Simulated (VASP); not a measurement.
# ScCu (P4mm) in VASP: notebook

ScCu is run at these levels: r2SCAN; tasks: single point.

Program: VASP 6.6.1. These are calculated values, not measurements. Logs are shortened: lines on timing, memory, paths and dates and some standing lists are left out, and cuts for length are marked.

### 1 The cell of the first run

Symmetry: P4mm, No. 99, tetragonal system. Conventional cell: a = 3.256 Å, b = 3.256 Å, c = 3.256 Å, α = 90.00°, β = 90.00°, γ = 90.00°. Sc (site symmetry 4mm) has 8 Cu at 2.78 to 2.86 Å and 6 Sc at 3.26 Å within 3.7 Å. Cu (site symmetry 4mm) has 8 Sc at 2.78 to 2.86 Å and 6 Cu at 3.26 Å within 3.7 Å.

### 2 Single point, r2SCAN (all Cu atoms moved +0.075 Å, as atom 2 along Cartesian [0 0 1])

Input file POSCAR:

```
ScCu
1.0
    3.2560000000      0.0000000000      0.0000000000
    0.0000000000      3.2560000000      0.0000000000
    0.0000000000      0.0000000000      3.2560000000
Sc Cu
1 1
Direct
    0.5000000000      0.5000000000      0.5000000000
    0.0000000000      0.0000000000      0.0230343980
```

Input file INCAR.step1:

```
SYSTEM = ScCu
PREC = Accurate
ENCUT = 520
ISMEAR = 0
SIGMA = 0.15
LREAL = .FALSE.
LASPH = .TRUE.
NELM = 100
NBANDS = 18
GGA = PE
ALGO = Normal
EDIFF = 1E-4
LWAVE = .TRUE.
LCHARG = .FALSE.
```

Input file INCAR.step2:

```
SYSTEM = ScCu
PREC = Accurate
ENCUT = 520
EDIFF = 1E-7
ISMEAR = 0
SIGMA = 0.15
LREAL = .FALSE.
LASPH = .TRUE.
NELM = 100
ALGO = Normal
ISIF = 2
LWAVE = .FALSE.
LCHARG = .FALSE.
METAGGA = R2SCAN
LMIXTAU = .TRUE.
NBANDS = 18
ISTART = 1
```

Input file KPOINTS:

```
Automatic mesh
0
G
  14 14 14
  0 0 0
```

Potentials or basis: VASP PAW PBE potentials, release 64 (Sc_sv, Cu).

The run is started by

```
$ cat potpaw_PBE.64/Sc_sv/POTCAR potpaw_PBE.64/Cu/POTCAR > POTCAR
$ cp INCAR.step1 INCAR
$ mpirun -np 1 vasp_std > vasp.out
$ cp INCAR.step2 INCAR
$ mpirun -np 1 vasp_std > vasp.out
```

OUTCAR:

```text
SYSTEM = ScCu
   PREC = Accurate
   ENCUT = 520
   EDIFF = 1E-7
   ISMEAR = 0
   LREAL = .FALSE.
   LASPH = .TRUE.
   NELM = 100
   ISIF = 2
   METAGGA = R2SCAN
   ISTART = 1

 ion  position               nearest neighbor table
   1  0.500  0.500  0.500-   2 2.78   2 2.78   2 2.78   2 2.78   2 2.86   2 2.86   2 2.86   2 2.86

   2  0.000  0.000  0.023-   1 2.78   1 2.78   1 2.78   1 2.78   1 2.86   1 2.86   1 2.86   1 2.86

  LATTYP: Found a simple cubic cell.
 ALAT       =     3.2560000000

  Lattice vectors:

 A1 = (   3.2560000000,   0.0000000000,   0.0000000000)
 A2 = (   0.0000000000,   3.2560000000,   0.0000000000)
 A3 = (   0.0000000000,   0.0000000000,   3.2560000000)

Analysis of symmetry for initial positions (statically):
=====================================================================
 Subroutine PRICEL returns:
 Original cell was already a primitive cell.

 Routine SETGRP: Setting up the symmetry group for a
 simple cubic supercell.

 Subroutine GETGRP returns: Found  8 space group operations
 (whereof  8 operations were pure point group operations)
 out of a pool of 48 trial point group operations.

The static configuration has the point symmetry C_4v.

Analysis of symmetry for dynamics (positions and initial velocities):
=====================================================================
 Subroutine PRICEL returns:
 Original cell was already a primitive cell.

 Routine SETGRP: Setting up the symmetry group for a
 simple cubic supercell.

 Subroutine GETGRP returns: Found  8 space group operations
 (whereof  8 operations were pure point group operations)
 out of a pool of 48 trial point group operations.

The dynamic configuration has the point symmetry C_4v.

 Subroutine INISYM returns: Found  8 space group operations
 (whereof  8 operations are pure point group operations),
 and found     1 'primitive' translations

----------------------------------------------------------------------------------------

                                     Primitive cell

  volume of cell :      34.5186

  direct lattice vectors                    reciprocal lattice vectors
     3.256000000  0.000000000  0.000000000     0.307125307  0.000000000  0.000000000
     0.000000000  3.256000000  0.000000000     0.000000000  0.307125307  0.000000000
     0.000000000  0.000000000  3.256000000     0.000000000  0.000000000  0.307125307

  length of vectors
[... 80 lines left out ...]
   ENCUT  =  520.0 eV  38.22 Ry    6.18 a.u.   6.05  6.05  6.05*2*pi/ulx,y,z
   NELM   =    100;   NELMIN=  2; NELMDL=  0     # of ELM steps
   EDIFF  = 0.1E-06   stopping-criterion for ELM
   LREAL  =      F    real-space projection
   EDIFFG = 0.1E-05   stopping-criterion for IOM
   NSW    =      0    number of steps for IOM
   IBRION =     -1    ionic relax: 0-MD 1-quasi-New 2-CG
   NFREE  =      0    steps in history (QN), initial steepest desc. (CG)
   ISIF   =      2    stress and relaxation
   ISYM   =      2    0-nonsym 1-usesym 2-fastsym
   POTIM  = 0.5000    time-step for ionic-motion
   TEBEG  =    0.0;   TEEND  =   0.0 temperature during run
   PSTRESS=    0.0 pullay stress
   NELECT =      22.0000    total number of electrons
   NUPDOWN=      -1.0000    fix difference up-down
   EMIN   =  10.00;   EMAX   =-10.00  energy-range for DOS
   EFERMI =   0.00;   METHOD = LEGACY
   ISMEAR =     0;   SIGMA  =   0.15  broadening in eV -4-tet -1-fermi 0-gaus
   EFERMI_NEDOS =   21; number of points for ismear=-14 and -15
   IALGO  =     38    algorithm
   IMIX   =      4    mixing-type and parameters
     AMIX     =   0.40;   BMIX     =  1.00
     AMIX_MAG =   1.60;   BMIX_MAG =  1.00
  volume/ion in A,a.u.               =      17.26       116.47
  Fermi-wavevector in a.u.,A,eV,Ry     =   1.408850  2.662340 27.005625  1.984857
  Thomas-Fermi vector in A             =   2.530966
   LORBIT       =      0    0 simple, 1 ext, 2 COOP (PROOUT), +10 PAW based schemes
   METAGGA = R2SCAN    functional components
   LHFCALC =     F    Hartree Fock is set to
   AEXX    =    0.0000 exact exchange contribution
   IVDW    =     0    specifies the selected vdW correction
   LEPSILON=     F    determine dielectric tensor
   LRPA    =     F    only Hartree local field effects (RPA)
 non-spin polarized calculation
 Gauss-broadening in eV      SIGMA  =   0.15
  energy-cutoff  :      520.00
  volume of cell :       34.52
 maximum number of plane-waves:       952
   NGX = 13   NGY = 13   NGZ = 13

 number of electron      21.9999973 magnetization

 Free energy of the ion-electron system (eV)
  ---------------------------------------------------
  ext. energy  EPLUGINS =         0.00000000
  ---------------------------------------------------
  free energy    TOTEN  =       -22.73786608 eV

  energy without entropy =      -22.72322775  energy(sigma->0) =      -22.73054691

 E-fermi :   5.4778     XC(G=0): -11.9840

 val. band max:        5.4758357983   @ k =   0.0714   0.4286   0.4286
 cond. band min:       5.4806409163   @ k =   0.2857   0.2857   0.0000
 fundamental gap:      0.0048051180
 Fermi energy:         5.4777581747

 k-point     1 :       0.0000    0.0000    0.0000
  band No.  band energies     occupation
      1     -46.3635      2.00000
      2     -23.9080      2.00000
      3     -23.9076      2.00000
      4     -23.9076      2.00000
      5      -2.0058      2.00000
      6       1.4791      2.00000
[... 481 lines left out ...]
      5      -0.6177      2.00000
      6       1.7349      2.00000
[... 10 lines left out ...]
     17      14.6026      0.00000
     18      15.3469      0.00000

 [... further k-points ...]

------------------------ aborting loop because EDIFF is reached ----------------------------------------

  FORCE on cell =-STRESS in cart. coord.  units (eV):
  Direction    XX          YY          ZZ          XY          YZ          ZX
  --------------------------------------------------------------------------------------
  -------------------------------------------------------------------------------------
  Total       -0.2309513     -0.2309513     -0.2436784      0.0000000     -0.0000000      0.0000000
  in kB      -10.7195801    -10.7195801    -11.3103072      0.0000000     -0.0000000      0.0000000
  external PRESSURE =     -10.9164891 kB  Pullay stress =       0.0000000 kB

 VOLUME and BASIS-vectors are now :
 -----------------------------------------------------------------------------
  energy-cutoff  :      520.00
  volume of cell :       34.52
      direct lattice vectors                 reciprocal lattice vectors
     3.256000000  0.000000000  0.000000000     0.307125307  0.000000000  0.000000000
     0.000000000  3.256000000  0.000000000     0.000000000  0.307125307  0.000000000
     0.000000000  0.000000000  3.256000000     0.000000000  0.000000000  0.307125307

 POSITION                                       TOTAL-FORCE (eV/Angst)
 -----------------------------------------------------------------------------------
      1.62800      1.62800      1.62800         0.000000      0.000000      0.262886
      0.00000      0.00000      0.07500         0.000000     -0.000000     -0.262886
 -----------------------------------------------------------------------------------
    total drift:                                0.000000      0.000000     -0.003833

  FREE ENERGIE OF THE ION-ELECTRON SYSTEM (eV)
  ---------------------------------------------------
  free  energy   TOTEN  =       -22.7378660761 eV

  energy  without entropy=      -22.7232277497  energy(sigma->0) =      -22.73054691
```

OUTCAR.step1:

```text
SYSTEM = ScCu
   PREC = Accurate
   ENCUT = 520
   ISMEAR = 0
   LREAL = .FALSE.
   LASPH = .TRUE.
[... 726 lines left out ...]
      1.62800      1.62800      1.62800        -0.000000      0.000000      0.251952
      0.00000      0.00000      0.07500         0.000000     -0.000000     -0.251952
 -----------------------------------------------------------------------------------
    total drift:                                0.000000      0.000000      0.000822

  FREE ENERGIE OF THE ION-ELECTRON SYSTEM (eV)
  ---------------------------------------------------
  free  energy   TOTEN  =       -10.5248827299 eV

  energy  without entropy=      -10.5100775104  energy(sigma->0) =      -10.51748012
```

OSZICAR.step1:

```text
N       E                     dE             d eps       ncg     rms          rms(c)
DAV:   1     0.213194070226E+03    0.21319E+03   -0.11173E+04 10560   0.166E+03
DAV:   2    -0.359074212019E+01   -0.21678E+03   -0.21167E+03 10400   0.404E+02
DAV:   3    -0.123531903213E+02   -0.87624E+01   -0.85967E+01 13732   0.112E+02
DAV:   4    -0.124934003774E+02   -0.14021E+00   -0.13984E+00 14802   0.135E+01
DAV:   5    -0.124949301120E+02   -0.15297E-02   -0.15296E-02 14178   0.122E+00    0.118E+01
DAV:   6    -0.120592571476E+02    0.43567E+00   -0.20649E+01 10694   0.956E+01    0.737E+00
DAV:   7    -0.105694660398E+02    0.14898E+01   -0.56979E+00 14030   0.459E+01    0.145E+00
DAV:   8    -0.105390408568E+02    0.30425E-01   -0.19921E-01 14998   0.416E+00    0.102E+00
DAV:   9    -0.105322347034E+02    0.68062E-02   -0.11421E-01 13324   0.718E+00    0.615E-01
DAV:  10    -0.105249391198E+02    0.72956E-02   -0.33491E-02 14192   0.382E+00    0.763E-02
DAV:  11    -0.105248827299E+02    0.56390E-04   -0.78572E-04 15112   0.476E-01
   1 F= -.10524883E+02 E0= -.10517480E+02  d E =-.148052E-01
```

Run time: 2.5 min. Hardware: 1 thread of Intel Xeon 6975P-C (Granite Rapids), shared host; peak memory 0.29 GiB.

What came out:

* Free energy: -22.7379 eV
* Pressure: -1.1 GPa
* Largest force: 0.263 eV/Å
* Band gap on the k mesh: zero (bands 11 and 12 overlap by 2.20 eV)

Forces on the atoms (eV/Å):
```
Sc   0.000  0.000  0.263
Cu   0.000  0.000 -0.263
```

Caveat: the cell differs from its parent crystal (all Cu atoms moved +0.075 Å, as atom 2 along Cartesian [0 0 1]); the PAW data sets were made with another functional, which shifts forces and pressure a little.

### 3 Single point, r2SCAN (all Cu atoms moved +0.025 Å, as atom 2 along Cartesian [0 0 1])

Changes to POSCAR since step 2:

```diff
@@ -9,2 +9,2 @@
     0.5000000000      0.5000000000      0.5000000000
-    0.0000000000      0.0000000000      0.0230343980
+    0.0000000000      0.0000000000      0.0076781327
```

Input file INCAR.step1:

```
PREC = Accurate ; ENCUT = 520
ISMEAR = 0 ; SIGMA = 0.15
LREAL = F ; LASPH = T
NELM = 60 ; NBANDS = 18
GGA = PE ; ALGO = Normal
EDIFF = 1E-4 ; LWAVE = T
LCHARG = F
```

Input file INCAR.step2:

```
PREC = Accurate ; ENCUT = 520
EDIFF = 1E-6 ; ISMEAR = 0
SIGMA = 0.15 ; LREAL = F
LASPH = T ; NELM = 60
ALGO = Normal ; ISIF = 2
LWAVE = F ; LCHARG = F
METAGGA = R2SCAN ; LMIXTAU = T
NBANDS = 18 ; ISTART = 1
```

Input file KPOINTS:

```
regular mesh
0
Gamma
  14 14 14
```

Potentials or basis: VASP PAW PBE potentials, release 64 (Sc_sv, Cu).

The run is started by

```
$ cat potpaw_PBE.64/Sc_sv/POTCAR potpaw_PBE.64/Cu/POTCAR > POTCAR
$ cp INCAR.step1 INCAR
$ mpirun -np 1 vasp_std > vasp.out
$ cp INCAR.step2 INCAR
$ mpirun -np 1 vasp_std > vasp.out
```

OUTCAR:

```text
PREC = Accurate
   ENCUT = 520
   EDIFF = 1E-6
   ISMEAR = 0
   LREAL = F
   LASPH = T
   NELM = 60
   ISIF = 2
   METAGGA = R2SCAN
   ISTART = 1

 ion  position               nearest neighbor table
   1  0.500  0.500  0.500-   2 2.81   2 2.81   2 2.81   2 2.81   2 2.83   2 2.83   2 2.83   2 2.83

   2  0.000  0.000  0.008-   1 2.81   1 2.81   1 2.81   1 2.81   1 2.83   1 2.83   1 2.83   1 2.83

  LATTYP: Found a simple cubic cell.
 ALAT       =     3.2560000000

  Lattice vectors:

 A1 = (   3.2560000000,   0.0000000000,   0.0000000000)
 A2 = (   0.0000000000,   3.2560000000,   0.0000000000)
 A3 = (   0.0000000000,   0.0000000000,   3.2560000000)

Analysis of symmetry for initial positions (statically):
=====================================================================
 Subroutine PRICEL returns:
 Original cell was already a primitive cell.

 Routine SETGRP: Setting up the symmetry group for a
 simple cubic supercell.

 Subroutine GETGRP returns: Found  8 space group operations
 (whereof  8 operations were pure point group operations)
 out of a pool of 48 trial point group operations.

The static configuration has the point symmetry C_4v.

[... 158 lines left out ...]
  energy without entropy =      -22.73176168  energy(sigma->0) =      -22.73911341

 E-fermi :   5.4781     XC(G=0): -11.9854

 val. band max:        5.4711147393   @ k =   0.0714   0.4286   0.4286
 cond. band min:       5.4877085801   @ k =   0.2857   0.2857   0.0000
 fundamental gap:      0.0165938408
 Fermi energy:         5.4781054913

 k-point     1 :       0.0000    0.0000    0.0000
  band No.  band energies     occupation
      1     -46.3677      2.00000
      2     -23.9113      2.00000
      3     -23.9113      2.00000
      4     -23.9113      2.00000
      5      -2.0072      2.00000
      6       1.4880      2.00000
[... 481 lines left out ...]
      5      -0.6194      2.00000
      6       1.7406      2.00000
[... 10 lines left out ...]
     17      14.5981      0.00000
     18      15.3446      0.00000

 [... further k-points ...]

------------------------ aborting loop because EDIFF is reached ----------------------------------------

  FORCE on cell =-STRESS in cart. coord.  units (eV):
  Direction    XX          YY          ZZ          XY          YZ          ZX
  --------------------------------------------------------------------------------------
  -------------------------------------------------------------------------------------
  Total       -0.2500681     -0.2500681     -0.2299414      0.0000000     -0.0000000      0.0000000
  in kB      -11.6068860    -11.6068860    -10.6727075      0.0000000     -0.0000000      0.0000000
  external PRESSURE =     -11.2954932 kB  Pullay stress =       0.0000000 kB

 VOLUME and BASIS-vectors are now :
 -----------------------------------------------------------------------------
  energy-cutoff  :      520.00
  volume of cell :       34.52
      direct lattice vectors                 reciprocal lattice vectors
     3.256000000  0.000000000  0.000000000     0.307125307  0.000000000  0.000000000
     0.000000000  3.256000000  0.000000000     0.000000000  0.307125307  0.000000000
     0.000000000  0.000000000  3.256000000     0.000000000  0.000000000  0.307125307

 POSITION                                       TOTAL-FORCE (eV/Angst)
 -----------------------------------------------------------------------------------
      1.62800      1.62800      1.62800        -0.000000      0.000000      0.088895
      0.00000      0.00000      0.02500         0.000000     -0.000000     -0.088895
 -----------------------------------------------------------------------------------
    total drift:                                0.000000      0.000000     -0.003954

  FREE ENERGIE OF THE ION-ELECTRON SYSTEM (eV)
  ---------------------------------------------------
  free  energy   TOTEN  =       -22.7464651465 eV

  energy  without entropy=      -22.7317616800  energy(sigma->0) =      -22.73911341
```

Wall time 2.3 min (1 thread of Intel Xeon 6975P-C (Granite Rapids), shared host); peak memory 0.28 GiB.

What came out:

- Free energy: -22.7465 eV
- Pressure: -1.1 GPa
- Largest force: 0.089 eV/Å
- Band gap on the k mesh: zero (bands 11 and 12 overlap by 2.22 eV)

Forces in eV/Å, atoms in the order of the input:
```
Sc   0.000  0.000  0.089
Cu   0.000  0.000 -0.089
```

Levels at points of the mesh, in eV from the Fermi level:
| k point | band 9 | band 10 | band 11 | band 12 | band 13 | band 14 |
| --- | --- | --- | --- | --- | --- | --- |
| (0.00, 0.00, 0.00) | -3.10 | -3.10 | 0.69 | 0.70 | 3.40 | 3.40 |
| (0.50, 0.00, 0.00) | -3.22 | -3.00 | -2.20 | 0.51 | 1.56 | 1.56 |
| (0.00, 0.00, 0.50) | -3.22 | -3.01 | -2.20 | 0.51 | 1.56 | 1.56 |
| (0.50, 0.50, 0.00) | -2.76 | -1.86 | 0.03 | 0.03 | 1.08 | 2.70 |
| (0.00, 0.50, 0.50) | -2.76 | -1.86 | 0.02 | 0.03 | 1.09 | 2.70 |
| (0.50, 0.50, 0.50) | -2.75 | -1.52 | -1.52 | -1.52 | 3.39 | 4.18 |

Caveat: the cell differs from its parent crystal (all Cu atoms moved +0.025 Å, as atom 2 along Cartesian [0 0 1]); the PAW data sets were made with another functional, which shifts forces and pressure a little.
